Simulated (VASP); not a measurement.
Here is a VASP 6.6.1 calculation.

The input INCAR:

```
ALGO = Normal ; DIPOL = 0.5 0.5 0.500
EDIFF = 1E-6 ; ENCUT = 520
GGA = CA ; IDIPOL = 3
ISIF = 2 ; ISMEAR = -1
LASPH = True ; LCHARG = True
LDIPOL = True ; LELF = True
LREAL = False ; LVACPOTAV = True
LVHAR = True ; LWAVE = False
NELM = 100 ; PREC = Accurate
SIGMA = 0.05
```

File KPOINTS:

```
k-points
0
Gamma
  7 7 1
```

Contents of POSCAR:

```
Ti2CCl2
1.0
    3.2337955393      0.0000000000      0.0000000000
   -1.6168977697      2.8005490877      0.0000000000
    0.0000000000      0.0000000000     29.8065792579
Cl Ti C
4 4 2
Direct
    0.3333333300      0.6666666600      0.2516222991
    0.6666666700      0.3333333400      0.4378077452
    0.3333333300      0.6666666600      0.5621922548
    0.6666666700      0.3333333400      0.7483777009
    0.6666666700      0.3333333400      0.3082159092
    0.3333333300      0.6666666600      0.3812141350
    0.6666666700      0.3333333400      0.6187858650
    0.3333333300      0.6666666600      0.6917840908
    0.0000000000      0.0000000000      0.3447150221
    0.0000000000      0.0000000000      0.6552849779
```

Potentials or basis: VASP PAW LDA potentials, release 64 (Cl, Ti_sv, C).

Command:

```bash
$ cat potpaw_LDA.64/Cl/POTCAR potpaw_LDA.64/Ti_sv/POTCAR potpaw_LDA.64/C/POTCAR > POTCAR
$ mpirun -np 1 vasp_std > vasp.out
```

Q: What does it give for the work function of the upper face?

A: 4.83 eV.

Q: What does it give for the work function of the lower face?

A: 4.83 eV.

Q: Predict the band gap on the k mesh.

A: None (metal or under the smearing width).

Forces in eV/Å, atoms in the order of the input:
```
Cl   0.000  0.000  0.688
Cl   0.000  0.000 -0.638
Cl   0.000  0.000  0.638
Cl   0.000  0.000 -0.688
Ti   0.000  0.000 -0.157
Ti   0.000  0.000  0.162
Ti   0.000  0.000 -0.162
Ti   0.000  0.000  0.157
C    0.000  0.000 -0.001
C    0.000  0.000  0.001
```

Caveat: semilocal functionals often make such compounds metallic where correlation or magnetic order opens a gap, which also shifts bond lengths.

Time and hardware: the VASP run behind this took 4.3 min (wall time) on one MPI rank of Intel Xeon Platinum 8175M (Skylake/Cascade Lake). The host was shared, so the time is rough.
